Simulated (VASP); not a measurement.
# V4P4O19 (a cell with a defect) in VASP: notebook, part 2 of 2

VASP 6.6.1. The steps go on from the part before.

**3. Single point, PBEsol**

File INCAR:

```
PREC = Accurate ; ENCUT = 520
EDIFF = 1E-6 ; ISMEAR = 0
SIGMA = 0.01 ; LREAL = Auto
LASPH = T ; NELM = 100
ALGO = Normal ; ISIF = 2
LWAVE = F ; LCHARG = F
GGA = PS ; NBANDS = 112
```

File KPOINTS:

```
regular mesh
0
Gamma
  1 1 1
```

File POSCAR:

```
V4P4O19
1.0
    7.2313533900      0.0000000000      0.0231586000
    0.0000000000      7.0112623600      0.0000000000
   -3.2540770200      0.0000000000      6.4985595900
V P O
4 4 19
Direct
    0.2099332600      0.7280171000      0.4463995000
    0.7098974300      0.2289268000      0.4548465500
    0.2056534800      0.2646901700      0.9600934600
    0.7245711000      0.7680247500      0.9705187000
    0.0019888800      0.8732890000      0.7473429900
    0.4755550400      0.4032384100      0.7336574400
    0.0191784100      0.1173945400      0.2669262200
    0.5154239300      0.6104815100      0.2464048500
    0.1725987600      0.0052350300      0.9148400600
    0.6512835700      0.5118640800      0.9149444300
    0.8186761100      1.0042023000      0.6054149900
    0.3444142500      0.4916998200      0.0799674700
    0.8540361500      0.0004669500      0.0947544800
    0.1776757700      0.9798778600      0.4351946800
    0.6970235400      0.4878401800      0.3944372000
    0.4241463100      0.7030615600      0.3835704000
    0.9312555600      0.2407483000      0.3821406100
    0.1392881200      0.2433531400      0.1868492000
    0.5968282600      0.7671886900      0.1565338300
    0.2126478600      0.6466069100      0.6712150600
    0.5692647400      0.2836005200      0.6169274800
    0.3741611400      0.2582956800      0.8184947900
    0.9232238800      0.7355292100      0.8631327300
    0.0045750300      0.6515340600      0.2566308600
    0.5272145600      0.1484122800      0.2532488900
   -0.0044042200      0.3421833700      0.7872554000
    0.5462895200      0.8619282400      0.7779731400
```

Potentials or basis: VASP PAW PBE potentials, release 64 (V_sv, P, O).

Started as:

```
$ cat potpaw_PBE.64/V_sv/POTCAR potpaw_PBE.64/P/POTCAR potpaw_PBE.64/O/POTCAR > POTCAR
$ mpirun -np 1 vasp_gam > vasp.out
```

OUTCAR:

```text
PREC = Accurate
   ENCUT = 520
   EDIFF = 1E-6
   ISMEAR = 0
   LREAL = Auto
   LASPH = T
   NELM = 100
   ISIF = 2
   GGA = PS

 ion  position               nearest neighbor table
   1  0.210  0.728  0.446-  24 1.60  20 1.72  14 1.78  16 1.81
   2  0.710  0.229  0.455-  25 1.58  15 1.86  11 1.88  17 1.90  21 1.91
   3  0.206  0.265  0.960-  26 1.58   9 1.85  12 1.88  22 1.91  18 1.92
   4  0.725  0.768  0.971-  27 1.56  10 1.87  13 1.90  23 1.93  19 1.95  24 2.31
   5  0.002  0.873  0.747-  23 1.55  11 1.56   9 1.59  20 2.43
   6  0.476  0.403  0.734-  22 1.53  21 1.55  10 1.56  20 2.44
   7  0.019  0.117  0.267-  18 1.52  17 1.53  13 1.53  14 1.58
   8  0.515  0.610  0.246-  19 1.52  12 1.53  15 1.54  16 1.56
   9  0.173  0.005  0.915-   5 1.59   3 1.85
  10  0.651  0.512  0.915-   6 1.56   4 1.87
  11  0.819  0.004  0.605-   5 1.56   2 1.88
  12  0.344  0.492  0.080-   8 1.53   3 1.88
  13  0.854  0.000  0.095-   7 1.53   4 1.90
  14  0.178  0.980  0.435-   7 1.58   1 1.78
  15  0.697  0.488  0.394-   8 1.54   2 1.86
  16  0.424  0.703  0.384-   8 1.56   1 1.81
  17  0.931  0.241  0.382-   7 1.53   2 1.90
  18  0.139  0.243  0.187-   7 1.52   3 1.92
[... 231 lines left out ...]
  band No.  band energies     occupation
      1     -62.8223      2.00000
      2     -62.8194      2.00000
      3     -62.6056      2.00000
      4     -62.3743      2.00000
      5     -36.9707      2.00000
      6     -36.9668      2.00000
[... 97 lines left out ...]
    104       4.9053      0.00000
    105       4.9773      0.00000
 [bands above 105 left out]

------------------------ aborting loop because EDIFF is reached ----------------------------------------

  FORCE on cell =-STRESS in cart. coord.  units (eV):
  Direction    XX          YY          ZZ          XY          YZ          ZX
  --------------------------------------------------------------------------------------
  -------------------------------------------------------------------------------------
  Total       -1.0741713      0.5905994      3.0579808      1.1661915     -1.0056123      2.3089094
  in kB       -5.2150120      2.8673110     14.8462421      5.6617624     -4.8821640     11.2095629
  external PRESSURE =       4.1661804 kB  Pullay stress =       0.0000000 kB

 VOLUME and BASIS-vectors are now :
 -----------------------------------------------------------------------------
  energy-cutoff  :      520.00
  volume of cell :      330.01
      direct lattice vectors                 reciprocal lattice vectors
     7.231353390  0.000000000  0.023158600     0.138065295  0.000000000  0.069134567
     0.000000000  7.011262360  0.000000000     0.000000000  0.142627668  0.000000000
    -3.254077020  0.000000000  6.498559590    -0.000492017  0.000000000  0.153633882

 POSITION                                       TOTAL-FORCE (eV/Angst)
 -----------------------------------------------------------------------------------
      0.06548      5.10432      2.90582         0.252168      0.120534      0.194206
      3.65341      1.60507      2.97229         0.214040      0.173380      0.473866
     -1.63707      1.85581      6.24399         0.344290     -0.187954      0.387079
      2.08149      5.38482      6.32375         0.281025     -0.240655      0.510872
     -2.41753      6.12286      4.85670         0.049120     -0.051320     -0.021179
      1.05153      2.82721      4.77873        -0.003312     -0.004792     -0.028351
[... 19 lines left out ...]
      4.63772      2.39914      5.13908        -0.333806      0.180382     -0.396796
      1.41883      6.04321      5.06836        -0.265913      0.254292     -0.501790
 -----------------------------------------------------------------------------------
    total drift:                               -0.013643     -0.020978      0.011365

  FREE ENERGIE OF THE ION-ELECTRON SYSTEM (eV)
  ---------------------------------------------------
  free  energy   TOTEN  =      -217.7510520556 eV

  energy  without entropy=     -217.7510520556  energy(sigma->0) =     -217.75105206
```

OSZICAR:

```text
N       E                     dE             d eps       ncg     rms          rms(c)
[... 15 lines left out ...]
DAV:  16    -0.217751428741E+03    0.42343E-03   -0.64938E-03   240   0.350E-01    0.320E-01
DAV:  17    -0.217751410809E+03    0.17932E-04   -0.19464E-03   272   0.249E-01    0.229E-01
DAV:  18    -0.217751153155E+03    0.25765E-03   -0.74665E-04   272   0.142E-01    0.125E-01
DAV:  19    -0.217751048537E+03    0.10462E-03   -0.24961E-04   280   0.890E-02    0.403E-02
DAV:  20    -0.217751048110E+03    0.42750E-06   -0.59475E-05   296   0.348E-02    0.165E-02
DAV:  21    -0.217751050679E+03   -0.25689E-05   -0.12827E-05   240   0.161E-02    0.723E-03
DAV:  22    -0.217751052130E+03   -0.14512E-05   -0.22200E-06   152   0.700E-03    0.804E-03
DAV:  23    -0.217751052056E+03    0.74342E-07   -0.13468E-06   136   0.626E-03
   1 F= -.21775105E+03 E0= -.21775105E+03  d E =-.476060-119
```

Wall time 94 s (1 thread of Intel Xeon Platinum 8488C (Sapphire Rapids), shared host); peak memory 0.37 GiB.

What came out:

- Free energy: -217.7511 eV
- Pressure: 0.4 GPa
- Largest force: 0.631 eV/Å

Forces on the atoms (eV/Å):
```
V    0.252  0.121  0.194
V    0.214  0.173  0.474
V    0.344 -0.188  0.387
V    0.281 -0.241  0.511
P    0.049 -0.051 -0.021
P   -0.003 -0.005 -0.028
P    0.010  0.042 -0.019
P   -0.013  0.040 -0.012
O   -0.009  0.000  0.009
O    0.005 -0.005  0.013
O   -0.005  0.012 -0.012
O    0.010  0.021  0.031
O    0.026  0.017  0.022
O   -0.019  0.045 -0.015
O   -0.017  0.014 -0.005
O    0.034 -0.025 -0.021
O    0.003 -0.019 -0.009
O   -0.024 -0.021  0.007
O   -0.008  0.000  0.005
O   -0.077 -0.063  0.120
O    0.012 -0.006 -0.010
O   -0.019  0.003  0.003
O   -0.025 -0.004  0.013
O   -0.194 -0.118 -0.290
O   -0.226 -0.177 -0.448
O   -0.334  0.180 -0.397
O   -0.266  0.254 -0.502
```

Levels at points of the mesh, in eV from the Fermi level:
| k point | band 91 | band 92 | band 93 | band 94 | band 95 | band 96 |
| --- | --- | --- | --- | --- | --- | --- |
| (0.00, 0.00, 0.00) | -1.64 | -1.59 | -0.16 | 0.54 | 0.91 | 1.12 |

Caveat: the k points lie up to 0.97 Å⁻¹ apart; the PAW data sets were made with another functional, which shifts forces and pressure a little.

**4. Single point, r2SCAN**

POSCAR is that of step 3.

File INCAR.step1:

```
  PREC = Accurate
  ENCUT = 520
  ISMEAR = 0
  SIGMA = 0.01
  LREAL = Auto
  LASPH = T
  NELM = 80
  NBANDS = 112
  GGA = PE
  ALGO = Normal
  EDIFF = 1E-4
  LWAVE = T
  LCHARG = F
```

File INCAR.step2:

```
  PREC = Accurate
  ENCUT = 520
  EDIFF = 1E-6
  ISMEAR = 0
  SIGMA = 0.01
  LREAL = Auto
  LASPH = T
  NELM = 80
  ALGO = Normal
  ISIF = 2
  LWAVE = F
  LCHARG = F
  METAGGA = R2SCAN
  LMIXTAU = T
  NBANDS = 112
  ISTART = 1
```

KPOINTS is that of step 3.

Started as:

```
$ cat potpaw_PBE.64/V_sv/POTCAR potpaw_PBE.64/P/POTCAR potpaw_PBE.64/O/POTCAR > POTCAR
$ cp INCAR.step1 INCAR
$ mpirun -np 1 vasp_gam > vasp.out
$ cp INCAR.step2 INCAR
$ mpirun -np 1 vasp_gam > vasp.out
```

Wall time 4.7 min (1 thread of Intel Xeon Platinum 8488C (Sapphire Rapids), shared host); peak memory 0.43 GiB.

Results (log left out):

```
Free energy   : -266.8418 eV
Pressure      : -1.0 GPa
Largest force : 0.690 eV/Å
```

Forces on the atoms (eV/Å):
```
V    0.204  0.004  0.216
V    0.195  0.164  0.461
V    0.345 -0.135  0.361
V    0.243 -0.185  0.447
P   -0.386  0.167  0.280
P    0.261 -0.463  0.269
P   -0.008  0.150 -0.003
P   -0.014  0.091  0.039
O   -0.187 -0.380 -0.306
O   -0.201 -0.334 -0.336
O    0.260 -0.338  0.289
O    0.271  0.405  0.453
O    0.294  0.421  0.460
O   -0.172  0.414 -0.357
O   -0.304  0.403 -0.357
O    0.430 -0.186 -0.323
O    0.428 -0.344 -0.280
O   -0.432 -0.309  0.203
O   -0.320 -0.406  0.212
O   -0.121 -0.084  0.164
O   -0.352  0.234  0.240
O    0.294  0.327 -0.169
O    0.312  0.284 -0.256
O   -0.200 -0.173 -0.293
O   -0.228 -0.224 -0.487
O   -0.354  0.198 -0.405
O   -0.257  0.298 -0.521
```

Stress tensor (GPa, compression positive):
```
-1.96  0.28  0.97
 0.28 -0.87 -0.57
 0.97 -0.57 -0.18
```

Levels at points of the mesh, in eV from the Fermi level:
| k point | band 91 | band 92 | band 93 | band 94 | band 95 | band 96 |
| --- | --- | --- | --- | --- | --- | --- |
| (0.00, 0.00, 0.00) | -1.80 | -1.77 | -0.11 | 0.72 | 1.06 | 1.26 |

Caveat: the k points lie up to 0.97 Å⁻¹ apart; the PAW data sets were made with another functional, which shifts forces and pressure a little.

**5. Relaxation of the atoms, PBEsol**

File INCAR:

```
SYSTEM = V4P4O19
ALGO = Normal
EDIFF = 1E-6
EDIFFG = -0.02
ENCUT = 520
GGA = PS
IBRION = 2
ISIF = 2
ISMEAR = 0
LASPH = .True.
LCHARG = .False.
LREAL = Auto
LWAVE = .False.
NELECT = 184.0
NELM = 80
NSW = 90
PREC = Accurate
SIGMA = 0.01
```

File KPOINTS:

```
k-points
0
Gamma
  1 1 1
  0 0 0
```

File POSCAR:

```
V4P4O19
1.0
    7.2313533900      0.0000000000      0.0231586000
    0.0000000000      7.0112623600      0.0000000000
   -3.2540770200      0.0000000000      6.4985595900
V P O
4 4 19
Direct
    0.2131211500      0.7324050100      0.4633331300
    0.7131211500      0.2324050100      0.4633331300
    0.2131211500      0.2675949900      0.9633331300
    0.7131211500      0.7675949900      0.9633331300
    0.0033903400      0.8780422200      0.7527891900
    0.5033903400      0.3780422200      0.7527891900
    0.0033903400      0.1219577800      0.2527891900
    0.5033903400      0.6219577800      0.2527891900
    0.1670750800      0.0078560900      0.9192416900
    0.6670750800      0.5078560900      0.9192416900
    0.8351230700      0.9984161800      0.5840914600
    0.3351230700      0.5015838200      0.0840914600
    0.8351230700      0.0015838200      0.0840914600
    0.1670750800      0.9921439100      0.4192416900
    0.6670750800      0.4921439100      0.4192416900
    0.4076997000      0.7510459900      0.3585196300
    0.9076997000      0.2510459900      0.3585196300
    0.1113793300      0.2525106800      0.1620318800
    0.6113793300      0.7525106800      0.1620318800
    0.1113793300      0.7474893200      0.6620318800
    0.6113793300      0.2474893200      0.6620318800
    0.4076997000      0.2489540100      0.8585196300
    0.9076997000      0.7489540100      0.8585196300
    0.0174753300      0.6589967400      0.2679930000
    0.5174753300      0.1589967400      0.2679930000
    0.0174753300      0.3410032600      0.7679930000
    0.5174753300      0.8410032600      0.7679930000
```

Potentials or basis: VASP PAW PBE potentials, release 64 (V_sv, P, O).

Started as:

```
$ cat potpaw_PBE.64/V_sv/POTCAR potpaw_PBE.64/P/POTCAR potpaw_PBE.64/O/POTCAR > POTCAR
$ mpirun -np 1 vasp_gam > vasp.out
```

OUTCAR:

```text
SYSTEM = V4P4O19
   EDIFF = 1E-6
   EDIFFG = -0.02
   ENCUT = 520
   GGA = PS
   IBRION = 2
   ISIF = 2
   ISMEAR = 0
   LASPH = .True.
   LREAL = Auto
   NELECT = 184.0
   NELM = 80
   NSW = 90
   PREC = Accurate

 ion  position               nearest neighbor table
   1  0.213  0.732  0.463-  24 1.58  14 1.85  16 1.88  20 1.89
   2  0.713  0.232  0.463-  25 1.58  15 1.85  17 1.88  11 1.88  21 1.89
   3  0.213  0.268  0.963-  26 1.58   9 1.85  22 1.88  12 1.88  18 1.89
   4  0.713  0.768  0.963-  27 1.58  10 1.85  23 1.88  13 1.88  19 1.89
   5  0.003  0.878  0.753-  20 1.53  23 1.54  11 1.54   9 1.56
   6  0.503  0.378  0.753-  21 1.53  22 1.54  10 1.56
   7  0.003  0.122  0.253-  18 1.53  17 1.54  13 1.54  14 1.56
   8  0.503  0.622  0.253-  19 1.53  16 1.54  12 1.54  15 1.56
   9  0.167  0.008  0.919-   5 1.56   3 1.85
  10  0.667  0.508  0.919-   6 1.56   4 1.85
  11  0.835  0.998  0.584-   5 1.54   2 1.88
[... 545 lines left out ...]

  energy without entropy =     -226.48662610  energy(sigma->0) =     -226.48662610

 E-fermi :   1.1790     XC(G=0):  -9.8737

 val. band max:        1.0881911531   @ k =   0.0000   0.0000   0.0000
 cond. band min:       2.9488370948   @ k =   0.0000   0.0000   0.0000
 fundamental gap:      1.8606459417
 Fermi energy:         1.1789995610

 k-point     1 :       0.0000    0.0000    0.0000
  band No.  band energies     occupation
      1     -63.3458      2.00000
      2     -63.1026      2.00000
      3     -62.8556      2.00000
      4     -62.8070      2.00000
      5     -37.4041      2.00000
      6     -37.3451      2.00000
[... 96 lines left out ...]
    103       4.7351      0.00000
    104       4.7864      0.00000
 [bands above 104 left out]

------------------------ aborting loop because EDIFF is reached ----------------------------------------

  FORCE on cell =-STRESS in cart. coord.  units (eV):
  Direction    XX          YY          ZZ          XY          YZ          ZX
  --------------------------------------------------------------------------------------
  -------------------------------------------------------------------------------------
  Total      -17.0622969    -17.0447214    -19.0381745     -2.4454031     -1.7005719      0.5290899
  in kB      -82.8360304    -82.7507027    -92.4287517    -11.8722282     -8.2561348      2.5686876
  external PRESSURE =     -86.0051616 kB  Pullay stress =       0.0000000 kB
[... 42 lines left out ...]
  FREE ENERGIE OF THE ION-ELECTRON SYSTEM (eV)
  ---------------------------------------------------
  free  energy   TOTEN  =      -226.4866260997 eV

  energy  without entropy=     -226.4866260997  energy(sigma->0) =     -226.48662610

 reached required accuracy - stopping structural energy minimisation
```

CONTCAR:

```text
V4P4O19
   1.00000000000000
     7.2313533899999998    0.0000000000000000    0.0231586000000000
     0.0000000000000000    7.0112623599999999    0.0000000000000000
    -3.2540770200000000    0.0000000000000000    6.4985595900000002
  V               P               O
     4     4    19
Direct
     0.2021198641805770    0.7753998838994111    0.4524712747882323
     0.7121966447926276    0.2254229466205079    0.4532365560222140
     0.2004418750049972    0.2738589454561525    0.9566443457065346
     0.7189134494757471    0.7751607010922711    0.9747727260294003
     0.0047275994105088    0.8792623703343103    0.7552116979010387
     0.5738025928164591    0.3212164561255945    0.8254457539082760
[... 19 lines left out ...]
     0.0154681000636086    0.3473326377724212    0.7519129164067473
     0.5128148684940395    0.8104529448072401    0.7703910370855299

  0.00000000E+00  0.00000000E+00  0.00000000E+00
  0.00000000E+00  0.00000000E+00  0.00000000E+00
  0.00000000E+00  0.00000000E+00  0.00000000E+00
  0.00000000E+00  0.00000000E+00  0.00000000E+00
  0.00000000E+00  0.00000000E+00  0.00000000E+00
  0.00000000E+00  0.00000000E+00  0.00000000E+00
[... 19 lines left out ...]
  0.00000000E+00  0.00000000E+00  0.00000000E+00
  0.00000000E+00  0.00000000E+00  0.00000000E+00
```

Wall time 71 min (1 thread of Intel Xeon Platinum 8488C (Sapphire Rapids), shared host); peak memory 0.42 GiB.

Results:

```yaml
Free_energy: -226.4866 eV
Energy_gained_by_relaxing: 97.0 meV/atom
Ionic_steps: 87
Largest_force_after_relaxing: 0.020 eV/Å
```

Forces in eV/Å, atoms in the order of the input:
```
V   -0.003  0.005  0.001
V    0.001 -0.007 -0.008
V    0.005 -0.002  0.003
V    0.008  0.001  0.013
P    0.005  0.009 -0.015
P    0.001 -0.003 -0.008
P   -0.008  0.010 -0.009
P    0.001 -0.001  0.020
O    0.001  0.007  0.002
O   -0.007 -0.009 -0.011
O   -0.006 -0.006  0.006
O    0.001 -0.007  0.002
O    0.000 -0.002 -0.003
O   -0.001 -0.008  0.013
O   -0.003  0.005 -0.004
O    0.001 -0.004 -0.002
O   -0.003  0.000  0.007
O    0.003  0.003 -0.002
O    0.006  0.004  0.001
O    0.001  0.008 -0.009
O   -0.004 -0.004  0.002
O    0.007 -0.007  0.007
O   -0.002 -0.007  0.009
O   -0.002  0.003 -0.003
O   -0.006  0.008 -0.005
O    0.005 -0.001  0.001
O   -0.001  0.003 -0.008
```

Step by step:
```csv
step,energy change (eV),largest force (eV/Å),pressure (GPa)
1,0.0000,4.4671,-8.68
4,-1.8158,3.5043,-5.89
7,-2.0925,1.2262,-6.54
10,-2.3085,1.2713,-7.46
13,-2.3768,0.7192,-7.93
16,-2.4889,0.3980,-8.58
19,-2.5168,0.3868,-8.59
22,-2.5419,0.2370,-8.86
25,-2.5546,0.2527,-8.62
28,-2.5692,0.1713,-8.72
31,-2.5803,0.3172,-8.81
34,-2.5921,0.1224,-8.79
37,-2.5959,0.2718,-8.81
40,-2.6015,0.1412,-8.86
43,-2.6052,0.1340,-8.77
46,-2.6078,0.0890,-8.74
49,-2.6099,0.0833,-8.69
52,-2.6114,0.0511,-8.63
55,-2.6124,0.1212,-8.63
58,-2.6133,0.0996,-8.54
61,-2.6147,0.0521,-8.56
64,-2.6157,0.0641,-8.60
67,-2.6165,0.0339,-8.60
70,-2.6170,0.0633,-8.61
73,-2.6176,0.0464,-8.56
76,-2.6179,0.0556,-8.56
79,-2.6184,0.0280,-8.58
82,-2.6186,0.0487,-8.58
85,-2.6187,0.0246,-8.61
87,-2.6188,0.0196,-8.60
```

Final structure:
```cif
data_structure
_symmetry_space_group_name_H-M 'P 1'
_symmetry_Int_Tables_number 1
_cell_length_a 7.2314
_cell_length_b 7.0113
_cell_length_c 7.2678
_cell_angle_alpha 90.000
_cell_angle_beta 116.415
_cell_angle_gamma 90.000
_cell_volume 330.01
loop_
_atom_site_label
_atom_site_type_symbol
_atom_site_fract_x
_atom_site_fract_y
_atom_site_fract_z
_atom_site_occupancy
V1 V 0.20212 0.77540 0.45247 1
V2 V 0.71220 0.22542 0.45324 1
V3 V 0.20044 0.27386 0.95664 1
V4 V 0.71891 0.77516 0.97477 1
P1 P 0.00473 0.87926 0.75521 1
P2 P 0.57380 0.32122 0.82545 1
P3 P 0.98639 0.14622 0.22966 1
P4 P 0.50504 0.61307 0.25637 1
O1 O 0.15797 0.01478 0.92649 1
O2 O 0.68604 0.48920 0.94700 1
O3 O 0.84116 0.99737 0.57851 1
O4 O 0.34159 0.49716 0.07855 1
O5 O 0.81530 0.02143 0.06350 1
O6 O 0.16133 0.01560 0.38882 1
O7 O 0.66883 0.48250 0.42068 1
O8 O 0.40959 0.72038 0.38283 1
O9 O 0.90157 0.26400 0.34951 1
O10 O 0.08457 0.28384 0.13908 1
O11 O 0.61134 0.75257 0.17001 1
O12 O 0.12787 0.75764 0.66857 1
O13 O 0.61526 0.23616 0.66222 1
O14 O 0.40211 0.22887 0.85046 1
O15 O 0.90592 0.75035 0.86041 1
O16 O 0.01145 0.67217 0.27262 1
O17 O 0.51213 0.15015 0.26252 1
O18 O 0.01547 0.34733 0.75191 1
O19 O 0.51281 0.81045 0.77039 1
```

Caveat: the k points lie up to 0.97 Å⁻¹ apart; the cell carries a net charge on a neutralising background, which shifts energy and pressure; the cell is charged against a uniform background, so pressure and absolute levels hang on convention; the PAW data sets were made with another functional, which shifts forces and pressure a little.
